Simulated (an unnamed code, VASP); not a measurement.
**InNi3N in two plane-wave programs**

Wanted: the spread between two codes on one cell, functional and k mesh. The cell is taken from a series of runs on this material, whose earlier steps may have relaxed, scaled, displaced or heated it; both programs get it as it stands.

Program: the unnamed code. Level of theory: plane waves, with VASP 6.6.1 beside it; PBEsol. Results are calculated unless marked as measured.

## Step 1: The starting structure

Symmetry: Pm-3m, No. 221, cubic system. The conventional cell has a = 3.819 Å, b = 3.819 Å, c = 3.819 Å, α = 90.00°, β = 90.00°, γ = 90.00°. In has 12 Ni at 2.70 Å nearest. Nearest to Ni lie 2 N at 1.91 Å. Nearest to N lie 6 Ni at 1.91 Å. Farther neighbours and most contacts between anions are not listed.

## Step 2: unnamed code: zone-centre phonons, PBEsol

The unnamed code runs on its PAW soft_1 files.

Second derivatives magnify differences that forces hide, and they need a tight electronic threshold.

input.yaml

```yaml
crystal:
  lattice:
    - [3.8188272572, 0.0, 0.0]
    - [0.0, 3.8188272572, 0.0]
    - [0.0, 0.0, 3.8188272572]
  atoms:
    - { symbol: In, position: [0.0, 0.0, 0.0] }
    - { symbol: Ni, position: [0.5, 0.5, 0.0] }
    - { symbol: Ni, position: [0.5, 0.0, 0.5] }
    - { symbol: Ni, position: [0.0, 0.5, 0.5] }
    - { symbol: "N", position: [0.5, 0.5, 0.5] }
kpoints:
  mp_grid: { grid: [12, 12, 12] }
hamiltonian:
  xc: pbesol
  pseudopotentials: { kind: paw, paw: { folder: soft_1 }, xc_functional: pbe }
scf:
  occupations: { method: methfessel_paxton, width: 0.2 }
output:
  eigenvalues: true
phonons:
  method: dfpt
```

On the command line:

```
dft run input.yaml --threads 4 --pin off --max-ram 10240MiB --backend cpu --events-out ev --progress --plain --runs-dir out
```

Numbers of over 12 decimals in the logs are rounded to 6 here.

The program printed:

```text
zone centre: on kpoints.mp_grid the ground state, and the responses unless they are solved on pairs of k-points, stand on 343 of the mesh's 1728 k-points, reduced under 8 symmetry operations, with k and −k counted as one. Each operation leaves every solved displacement unchanged or reverses it
Engine: dft, aarch64-unknown-linux-gnu
Pseudopotentials: kind: paw
Pseudopotential: In, paw, valence charge 13, recommended cutoff 420 eV (normal), soft_1/In.paw
Pseudopotential: Ni, paw, valence charge 18, recommended cutoff 420 eV (normal), soft_1/Ni.paw
Pseudopotential: N, paw, valence charge 5, recommended cutoff 420 eV (normal), soft_1/N.paw
Functional definition: PBEsol
  exchange = pbesol_x
  correlation = pbesol_c
Crystal: 5 atoms, lattice volume = 55.692 Å³
Basis set: ecut = 420 eV, 1045 PW (Γ), exchange–correlation on 54×54×54 points (8 copies of the dense FFT grid, shifted against one another)
Bands: 44, of which v1, the nominal top of the filled ones, is band 36 counted from 1 (35 counted from 0)
Symmetry: 48 space group operations
k-points: 343 of 1728 (irreducible under 8 space group operations)
Non-local potential: In, projectors of the file, l = 0: 2, l = 1: 2, l = 2: 2, l = 3: 1
Non-local potential: Ni, projectors of the file, l = 0: 3, l = 1: 2, l = 2: 3, l = 3: 1
Non-local potential: N, projectors of the file, l = 0: 2, l = 1: 2, l = 2: 1
PAW form: soft (Blöchl's): semilocal exchange-correlation on the pseudo side does not see the compensation charge
PAW frozen core: In, regenerated for the run's functional, and the local potential with it (the file was generated under x = pbe(κ = 0.804, μ = 0.219515), c = pbe(β = 0.066725))
PAW frozen core: Ni, regenerated for the run's functional, and the local potential with it (the file was generated under x = pbe(κ = 0.804, μ = 0.219515), c = pbe(β = 0.066725))
PAW frozen core: N, regenerated for the run's functional, and the local potential with it (the file was generated under x = pbe(κ = 0.804, μ = 0.219515), c = pbe(β = 0.066725))
PAW one-centre angular grid: In, 590 points (default); XC on 64 Gauss nodes
PAW one-centre angular grid: Ni, 590 points (default); XC on 64 Gauss nodes
PAW one-centre angular grid: N, 110 points (default); XC on 64 Gauss nodes
Initial density: superposition of atomic densities (chi_scale 0.1, normalization cell, long waves kept (reshape's long-wave potential 0.01 eV rms))
Initial wavefunctions: pseudopotential atomic-orbital guess
Functional: x = pbesol(κ = 0.804, μ = 0.123457), c = pbesol(β = 0.046)
SCF iter   1: F=—  HF=-23321.298020 eV  |F-HF|=—  |Δ(HF+E_count)|=         —  Δρ=1.36e-1  dr2=7.96e0  ethr=3.10e-3  ⟨swp⟩=5.5  Hψ=49117  notcnv=0
preconditioner: auto → Kerker (q_TF=auto, 2.848 Å⁻¹)  [metal: Δε(μ)=0.049 eV  Ē_g=11.060 eV  σ=0.200 eV  W_gap=0.20  n_scr=18 (ndim 8)  ℏωp=34.5 eV  f_vac=0.000  D(μ)=1.58/eV (n_scr^D=6)]
SCF iter   2: F=—  HF=-23320.108934 eV  |F-HF|=—  |Δ(HF+E_count)|=    1.19e0  S|Δr|=    0.00e0  Δρ=5.21e-2  dr2=1.43e0  ethr=3.10e-3  ⟨swp⟩=2.7  Hψ=24005  notcnv=0  defer=876
SCF iter   3: F=—  HF=-23319.767975 eV  |F-HF|=—  |Δ(HF+E_count)|=   3.41e-1  S|Δr|=    0.00e0  Δρ=1.86e-2  dr2=2.29e-1  ethr=1.99e-3  ⟨swp⟩=2.0  Hψ=19083  notcnv=0  defer=879
SCF iter   4: F=—  HF=-23319.726354 eV  |F-HF|=—  |Δ(HF+E_count)|=   4.16e-2  S|Δr|=    0.00e0  Δρ=5.70e-3  dr2=1.19e-2  ethr=3.19e-4  ⟨swp⟩=1.9  Hψ=18048  notcnv=0  defer=879
SCF iter   5: F=—  HF=-23319.726012 eV  |F-HF|=—  |Δ(HF+E_count)|=   3.42e-4  S|Δr|=    0.00e0  Δρ=1.21e-3  dr2=7.14e-4  ethr=1.66e-5  ⟨swp⟩=2.2  Hψ=26523  notcnv=0  defer=769
SCF iter   6: F=—  HF=-23319.725813 eV  |F-HF|=—  |Δ(HF+E_count)|=   1.98e-4  S|Δr|=    0.00e0  Δρ=4.75e-4  dr2=1.51e-4  ethr=9.92e-7  ⟨swp⟩=2.0  Hψ=23214  notcnv=0  defer=769
SCF iter   7: F=—  HF=-23319.725805 eV  |F-HF|=—  |Δ(HF+E_count)|=   8.04e-6  S|Δr|=    0.00e0  Δρ=1.70e-4  dr2=1.94e-5  ethr=2.09e-7  ⟨swp⟩=2.1  Hψ=21213  notcnv=0  defer=769
SCF iter   8: F=—  HF=-23319.725800 eV  |F-HF|=—  |Δ(HF+E_count)|=   5.00e-6  S|Δr|=    0.00e0  Δρ=4.37e-5  dr2=1.18e-6  ethr=2.70e-8  ⟨swp⟩=2.0  Hψ=19763  notcnv=0  defer=769
SCF iter   9: F=—  HF=-23319.725802 eV  |F-HF|=—  |Δ(HF+E_count)|=   1.22e-6  S|Δr|=    0.00e0  Δρ=1.43e-5  dr2=9.67e-8  ethr=1.64e-9  ⟨swp⟩=2.1  Hψ=20231  notcnv=0  defer=769
SCF iter  10: F=—  HF=-23319.725801 eV  |F-HF|=—  |Δ(HF+E_count)|=   2.32e-8  S|Δr|=    0.00e0  Δρ=2.40e-6  dr2=2.80e-9  ethr=1.34e-10  ⟨swp⟩=2.2  Hψ=22835  notcnv=0  defer=769
SCF iter  11: F=—  HF=-23319.725801 eV  |F-HF|=—  |Δ(HF+E_count)|=  9.86e-10  S|Δr|=    0.00e0  Δρ=1.41e-6  dr2=1.12e-9  ethr=3.89e-12  ⟨swp⟩=2.0  Hψ=26181  notcnv=0  defer=769
SCF iter  12: F=—  HF=-23319.725801 eV  |F-HF|=—  |Δ(HF+E_count)|=  1.86e-10  S|Δr|=    0.00e0  Δρ=5.01e-7  dr2=9.25e-11  ethr=1.56e-12  ⟨swp⟩=2.0  Hψ=18478  notcnv=0  defer=769
SCF iter  13: F=—  HF=-23319.725801 eV  |F-HF|=—  |Δ(HF+E_count)|=  3.27e-11  S|Δr|=    0.00e0  Δρ=1.84e-7  dr2=2.00e-11  ethr=1.00e-12  ⟨swp⟩=11.6  Hψ=86843  notcnv=0
SCF iter  14: F=-23319.725801 eV  HF=-23319.725801 eV  |F-HF|=3.64e-12  |Δ(HF+E_count)|=  1.09e-11  S|Δr|=    0.00e0  Δρ=3.76e-8  dr2=1.02e-12  ethr=1.00e-12  ⟨swp⟩=5.1  Hψ=65855  notcnv=0
SCF 1 converged in 14 iterations: F = -23319.725801 eV  dr2 = 1.02e-12
  greatest PAW one-centre occupation: 1.001 electrons in one spin orbital (limit 2), on the Ni atom at site 3 (counted from 0), in its partial waves of l = 1
DFPT response loops at Γ: preconditioner auto → Kerker (q_TF=auto, 2.848 Å⁻¹) (partly filled bands, converged f_vac=0.000); β = 1.00, the filter's whole step (`scf.mixing.beta` (0.50) is not read by the response loops under this deck's `scf.mixing.preconditioner`; to damp them name `kerker` or `kerker_dos`, under which they read `scf.mixing.beta`, and type it under 1.00, their step now; both keys bind the ground state too); Broyden in place of MSR1
SCF converged after 14 iterations
Stability not checked: this state was not tested for a lower state beside it, because cold or Methfessel-Paxton smearing, or corrected tetrahedra, fill the levels in a way that the test cannot read (fill_not_monotonic; see scf.lower_state_search)
Free energy (F): -23319.725801 eV
Harris-Foulkes:  -23319.725801 eV  (|F-HF|=3.64e-12)
Internal energy: -23319.726668 eV  (E = F + TS)
E sigma→0 (E₀):  -23319.726018 eV
Entropy (-TS):   0.000867 eV (0.173 meV/atom)
Fermi energy:    17.424146 eV
--- Per-component energies (eV) ---
  E_band       = -807.019650
  E_kinetic    = 1375.960336
  E_local      = -10173.211732  (includes V_loc(G=0)·N_el)
  E_nonlocal   = 22.754673
  E_hartree    = 5336.344747
  E_xc         = -538.361485
  E_vxc        = -602.595952  (∫ρ·V_xc dr)
  E_paw        = -9135.612168  (= ΣΔE_a)
  E_vpaw       = -2102.620152  (= ΣTr[D̂ρ^β])
  E_aug_tail   = 0.003771  (compensation charges beyond the density's cutoff)
  E_ewald      = -10208.460680
  E_core_change = 0.855870  (= ΣΔE_core)
  E_smearing   = 0.000867  (= −TS)
  E_closure    = 0.000000  (closes the sum)
  Σ components = -23319.725801   (vs F -23319.725801, Δ=0.00e0)
--- Band table (eV; the first three rows and the last of 343) ---
  k-point 0: bands = [... 32 lower, 16.5395, 16.5395, 16.5395, 16.6805, 18.3004, 19.7449, 19.7449, 19.7449, ... 4 higher]
  k-point 1: bands = [... 32 lower, 16.5395, 16.5433, 16.5433, 16.6550, 18.3318, 19.4772, 19.8447, 19.8447, ... 4 higher]
  k-point 2: bands = [... 32 lower, 16.5397, 16.5557, 16.5557, 16.5795, 18.4320, 19.0372, 20.1157, 20.1157, ... 4 higher]
  k-point 342: bands = [... 32 lower, 16.0698, 16.5255, 16.5255, 16.5255, 18.0636, 18.0636, 18.0636, 18.8635, ... 4 higher]
--- Phonons (Γ-DFPT): 4 representative perturbations + reference, on 343 of 1728 k-points (Σ response iterations 14) ---
  k mesh reduced under 8 symmetry operations, with k and −k counted as one. Each operation leaves every solved displacement unchanged or reverses it
  ASR residual: 6.971e-6 → 0.000e0 eV/Å²; symmetrization residual: 2.442e-6 eV/Å²
  ASR residual per site (eV/Å²): 9.67e-7 6.97e-6 6.97e-6 6.97e-6 4.07e-6
  Γ frequencies (cm⁻¹): 0.00 0.00 0.00 117.19 117.19 117.19 148.83 148.83 148.83 207.19 207.19 207.19 534.30 534.30 534.30
  non-analytic LO–TO correction: not included (Born effective charges unavailable; polar crystals: no LO–TO splitting at Γ)
```

The job ended after 2.2 min (4 threads of Arm Neoverse V2, shared host; peak memory 2.8 GiB).

## Step 3: VASP: zone-centre phonons, PBEsol

The same cell, functional, mesh and smearing now go to VASP, with its own data sets.

Lines of VASP's logs that name or quote its potential files are left out.

INCAR

```
SYSTEM = InNi3N
PREC = Accurate
ENCUT = 600
EDIFF = 1E-08
NELM = 120
ISMEAR = 1
SIGMA = 0.2
LREAL = .FALSE.
ALGO = Normal
GGA = PS
NBANDS = 30
LASPH = .TRUE.
LORBIT = 11
LWAVE = .FALSE.
LCHARG = .FALSE.
ISIF = 2
IBRION = 8
GGA_COMPAT = .FALSE.
KPAR = 2
```

POSCAR

```
InNi3N
1.0
    3.8188272572      0.0000000000      0.0000000000
    0.0000000000      3.8188272572      0.0000000000
    0.0000000000      0.0000000000      3.8188272572
In Ni N
1 3 1
Direct
    0.0000000000      0.0000000000      0.0000000000
    0.5000000000      0.5000000000      0.0000000000
    0.5000000000      0.0000000000      0.5000000000
    0.0000000000      0.5000000000      0.5000000000
    0.5000000000      0.5000000000      0.5000000000
```

KPOINTS

```
Automatic mesh
0
Gamma
12 12 12
0 0 0
```

The projector-augmented-wave data sets are In_d, Ni and N (PBE family, release 64).

On the command line:

```
mpirun -np 2 vasp_std
```

The program printed:

```text
[banner, memory and clock lines left out]
running    2 mpi-ranks, on    1 nodes
 distrk:  each k-point on    1 cores,    2 groups
 distr:  one band on    1 cores,    1 groups

 POSCAR found type information on POSCAR InNiN
 POSCAR found :  3 types and       5 ions
|                                                                             |
|               ----> ADVICE to this user running VASP <----                  |
|                                                                             |
|     You enforced a specific xc type in the INCAR file but a different       |
|     [... a line on the potential file left out ...]
|     I HOPE YOU KNOW WHAT YOU ARE DOING!                                     |
|                                                                             |

 LDA part: xc-table for (Slater+PW92), standard interpolation
 POSCAR, INCAR and KPOINTS ok, starting setup
 FFT: planning ... GRIDC
 FFT: planning ... GRID_SOFT
 FFT: planning ... GRID
 WAVECAR not read
 entering main loop
       N       E                     dE             d eps       ncg     rms          rms(c)
DAV:   1     0.422896433032E+03    0.42290E+03   -0.24190E+04  5080   0.261E+03
DAV:   2     0.159143759540E+02   -0.40698E+03   -0.38742E+03  5058   0.497E+02
DAV:   3    -0.330583159618E+02   -0.48973E+02   -0.46561E+02  6016   0.191E+02
DAV:   4    -0.352714514780E+02   -0.22131E+01   -0.21794E+01  5734   0.405E+01
DAV:   5    -0.353496585146E+02   -0.78207E-01   -0.78167E-01  6556   0.737E+00    0.231E+01
DAV:   6    -0.346202858367E+02    0.72937E+00   -0.43449E+01  6490   0.969E+01    0.190E+01
DAV:   7    -0.309326273785E+02    0.36877E+01   -0.14173E+01  6296   0.675E+01    0.675E+00
DAV:   8    -0.309238635758E+02    0.87638E-02   -0.14131E+00  5768   0.864E+00    0.264E+00
DAV:   9    -0.308984509295E+02    0.25413E-01   -0.49601E-02  7796   0.262E+00    0.115E+00
DAV:  10    -0.308967861809E+02    0.16647E-02   -0.24648E-02  7116   0.151E+00    0.582E-01
DAV:  11    -0.308968172667E+02   -0.31086E-04   -0.25662E-03  6608   0.671E-01    0.628E-02
DAV:  12    -0.308966864941E+02    0.13077E-03   -0.60639E-04  7296   0.429E-01    0.752E-02
DAV:  13    -0.308966764653E+02    0.10029E-04   -0.69293E-05  7718   0.944E-02    0.316E-02
DAV:  14    -0.308966778551E+02   -0.13898E-05   -0.13196E-05  5884   0.235E-02    0.350E-02
DAV:  15    -0.308966778995E+02   -0.44422E-07   -0.25503E-06  6562   0.104E-02    0.283E-02
DAV:  16    -0.308966786869E+02   -0.78739E-06   -0.60576E-06  8412   0.217E-02    0.197E-02
DAV:  17    -0.308966761173E+02    0.25696E-05   -0.17919E-06  7678   0.109E-02    0.147E-02
DAV:  18    -0.308966753809E+02    0.73639E-06   -0.83992E-07  5760   0.539E-03    0.107E-02
DAV:  19    -0.308966751971E+02    0.18383E-06   -0.85328E-08  5980   0.201E-03    0.919E-03
DAV:  20    -0.308966751126E+02    0.84538E-07   -0.11072E-08  4100   0.712E-04    0.869E-03
DAV:  21    -0.308966744919E+02    0.62071E-06   -0.71042E-07  6608   0.516E-03    0.370E-03
DAV:  22    -0.308966743794E+02    0.11251E-06   -0.29049E-07  6160   0.326E-03    0.798E-04
DAV:  23    -0.308966743722E+02    0.71877E-08   -0.18423E-08  4370   0.920E-04
   1 F= -.30896674E+02 E0= -.30896974E+02  d E =0.899701E-03
 Linear response reoptimize wavefunctions to high precision
DAV:   1    -0.308966743608E+02    0.11372E-07   -0.79220E-09  5456   0.533E-04
DAV:   2    -0.308966743608E+02   -0.40018E-10   -0.52114E-10  2880   0.213E-04
 Linear response DOF=           4
 Linear response progress:
  Degree of freedom:   1/  4
       N       E                     dE             d eps       ncg     rms          rms(c)
RMM:   1    -0.231167043546E+00   -0.23117E+00    0.36615E-02 15516   0.447E+00
RMM:   2    -0.235642558806E+00   -0.44755E-02   -0.20838E-02 18068   0.899E-01    0.849E-02
RMM:   3    -0.235925965737E+00   -0.28341E-03   -0.25239E-03 20545   0.291E-01    0.339E-02
RMM:   4    -0.235945707491E+00   -0.19742E-04   -0.24538E-04 22145   0.997E-02    0.298E-02
RMM:   5    -0.236028602513E+00   -0.82895E-04   -0.36340E-05 19420   0.414E-02    0.123E-02
RMM:   6    -0.236038612779E+00   -0.10010E-04   -0.10783E-05 15993   0.306E-02    0.147E-02
RMM:   7    -0.236038766768E+00   -0.15399E-06   -0.28522E-06 16014   0.166E-02    0.174E-03
RMM:   8    -0.236038877438E+00   -0.11067E-06   -0.70701E-07 22369   0.527E-03    0.145E-03
RMM:   9    -0.236039925693E+00   -0.10483E-05   -0.15839E-07 22227   0.245E-03    0.102E-03
RMM:  10    -0.236040198255E+00   -0.27256E-06   -0.71992E-08 21013   0.126E-03    0.688E-04
RMM:  11    -0.236039540901E+00    0.65735E-06   -0.31615E-08 18812   0.810E-04    0.317E-04
RMM:  12    -0.236039466948E+00    0.73953E-07   -0.12495E-08 23142   0.365E-04    0.215E-04
RMM:  13    -0.236039656555E+00   -0.18961E-06    0.27987E-09 21966   0.209E-04    0.859E-05
RMM:  14    -0.236039683674E+00   -0.27119E-07   -0.53169E-10 20943   0.128E-04    0.705E-05
RMM:  15    -0.236039706764E+00   -0.23090E-07    0.54517E-09 24704   0.727E-05    0.429E-05
RMM:  16    -0.236039767864E+00   -0.61101E-07    0.35750E-09 23211   0.476E-05    0.561E-06
RMM:  17    -0.236039769955E+00   -0.20909E-08    0.26771E-09 22941   0.356E-05    0.883E-06
 first order change of Fermi-energy   0.81861E-04
 force on displaced ion       1 direction 1 :  -7.515  -0.000   0.000
 Linear response progress:
  Degree of freedom:   2/  4
       N       E                     dE             d eps       ncg     rms          rms(c)
RMM:   1    -0.197482582503E+00   -0.19748E+00   -0.12869E-01 40105   0.228E+00
RMM:   2    -0.190504521682E+00    0.69781E-02   -0.71584E-03 29875   0.757E-01    0.206E-01
RMM:   3    -0.190672485912E+00   -0.16796E-03   -0.76153E-04 36444   0.219E-01    0.124E-01
RMM:   4    -0.191240582780E+00   -0.56810E-03   -0.21953E-04 35391   0.105E-01    0.153E-02
RMM:   5    -0.191263583925E+00   -0.23001E-04   -0.34174E-05 32120   0.545E-02    0.261E-02
RMM:   6    -0.191259426213E+00    0.41577E-05   -0.95852E-06 27342   0.313E-02    0.696E-03
RMM:   7    -0.191253458780E+00    0.59674E-05   -0.25824E-06 38140   0.109E-02    0.411E-03
RMM:   8    -0.191247502461E+00    0.59563E-05   -0.52336E-07 33127   0.588E-03    0.271E-03
RMM:   9    -0.191244133497E+00    0.33690E-05   -0.11331E-07 28306   0.370E-03    0.207E-03
RMM:  10    -0.191242545412E+00    0.15881E-05   -0.94419E-08 28097   0.249E-03    0.657E-04
RMM:  11    -0.191242440207E+00    0.10521E-06   -0.24213E-08 35148   0.109E-03    0.425E-04
RMM:  12    -0.191242487204E+00   -0.46998E-07   -0.64017E-09 39998   0.443E-04    0.979E-05
RMM:  13    -0.191242340397E+00    0.14681E-06   -0.26433E-09 37928   0.182E-04    0.517E-05
RMM:  14    -0.191242467079E+00   -0.12668E-06   -0.27098E-09 39155   0.795E-05    0.152E-05
RMM:  15    -0.191242554541E+00   -0.87462E-07   -0.34420E-09 41052   0.396E-05    0.918E-06
RMM:  16    -0.191242594656E+00   -0.40115E-07   -0.57249E-10 40120   0.230E-05    0.521E-06
RMM:  17    -0.191242598902E+00   -0.42463E-08    0.30045E-11 38165   0.166E-05    0.293E-06
 first order change of Fermi-energy   0.26872E-03
 force on displaced ion       2 direction 1 :  -4.401   0.000   0.000
 Linear response progress:
  Degree of freedom:   3/  4
       N       E                     dE             d eps       ncg     rms          rms(c)
RMM:   1    -0.195102079320E+00   -0.19510E+00   -0.11332E-01 23471   0.251E+00
RMM:   2    -0.185378225926E+00    0.97239E-02   -0.10937E-02 16793   0.898E-01    0.184E-01
RMM:   3    -0.185678211870E+00   -0.29999E-03   -0.11624E-03 20930   0.254E-01    0.107E-01
RMM:   4    -0.185935547053E+00   -0.25734E-03   -0.14222E-04 18754   0.967E-02    0.457E-02
RMM:   5    -0.185956155933E+00   -0.20609E-04   -0.55048E-05 15497   0.748E-02    0.283E-02
RMM:   6    -0.186010532164E+00   -0.54376E-04   -0.10318E-05 16738   0.324E-02    0.392E-03
RMM:   7    -0.186027548958E+00   -0.17017E-04   -0.30164E-06 21198   0.127E-02    0.204E-03
RMM:   8    -0.186032066148E+00   -0.45172E-05   -0.60683E-07 18792   0.619E-03    0.126E-03
RMM:   9    -0.186036758418E+00   -0.46923E-05   -0.17129E-07 21825   0.256E-03    0.463E-04
RMM:  10    -0.186036724618E+00    0.33800E-07   -0.20630E-08 22758   0.101E-03    0.282E-04
RMM:  11    -0.186036337119E+00    0.38750E-06   -0.33220E-09 23344   0.343E-04    0.125E-04
RMM:  12    -0.186036215001E+00    0.12212E-06   -0.25914E-09 22556   0.137E-04    0.353E-05
RMM:  13    -0.186036263837E+00   -0.48836E-07    0.47406E-10 23059   0.608E-05    0.223E-05
RMM:  14    -0.186036268391E+00   -0.45536E-08   -0.86802E-10 23448   0.324E-05    0.791E-06
 first order change of Fermi-energy   0.18169E-02
 force on displaced ion       2 direction 3 :  -0.000   0.000 -13.801
 Linear response progress:
  Degree of freedom:   4/  4
       N       E                     dE             d eps       ncg     rms          rms(c)
RMM:   1    -0.234079232450E+00   -0.23408E+00    0.35723E-01 25820   0.264E+00
RMM:   2    -0.233128939883E+00    0.95029E-03   -0.13019E-02 16583   0.108E+00    0.156E-01
RMM:   3    -0.234304132612E+00   -0.11752E-02   -0.21982E-03 19958   0.277E-01    0.811E-02
RMM:   4    -0.235220901544E+00   -0.91677E-03   -0.44579E-04 19359   0.127E-01    0.332E-02
RMM:   5    -0.235250863459E+00   -0.29962E-04   -0.60019E-05 16925   0.686E-02    0.259E-02
RMM:   6    -0.235278898805E+00   -0.28035E-04   -0.16211E-05 17538   0.321E-02    0.667E-03
RMM:   7    -0.235253418781E+00    0.25480E-04   -0.46015E-06 20400   0.142E-02    0.220E-03
RMM:   8    -0.235257176576E+00   -0.37578E-05   -0.73770E-07 17615   0.720E-03    0.107E-03
RMM:   9    -0.235265074768E+00   -0.78982E-05   -0.26741E-07 21767   0.305E-03    0.457E-04
RMM:  10    -0.235261051984E+00    0.40228E-05   -0.27966E-08 22375   0.131E-03    0.237E-04
RMM:  11    -0.235262360614E+00   -0.13086E-05   -0.88589E-09 23286   0.458E-04    0.728E-05
RMM:  12    -0.235262340805E+00    0.19809E-07   -0.19083E-09 23713   0.167E-04    0.141E-05
RMM:  13    -0.235262391848E+00   -0.51043E-07   -0.19080E-09 23095   0.696E-05    0.603E-06
RMM:  14    -0.235262400084E+00   -0.82364E-08    0.56774E-10 23013   0.351E-05    0.264E-06
 first order change of Fermi-energy  -0.81474E-03
 force on displaced ion       5 direction 1 : -12.964  -0.000  -0.000
 Linear response finished
```

(Part 1 of 2 ends here.)

[Lines on the potential files, build, host, timing and source positions are cut from VASP's logs without a mark.]

[Logs are printed without paths, hosts, clocks, repeated set-up lines and the standing remarks that a program may print on its own settings, such as how far it seeks lower states.]

[Hosts, paths, dates, database ids (printed as entryN), source tags and the programs' standing remarks are cut or masked in the printed files.]

[VASP runs that did not converge can be left out without a line of their own.]
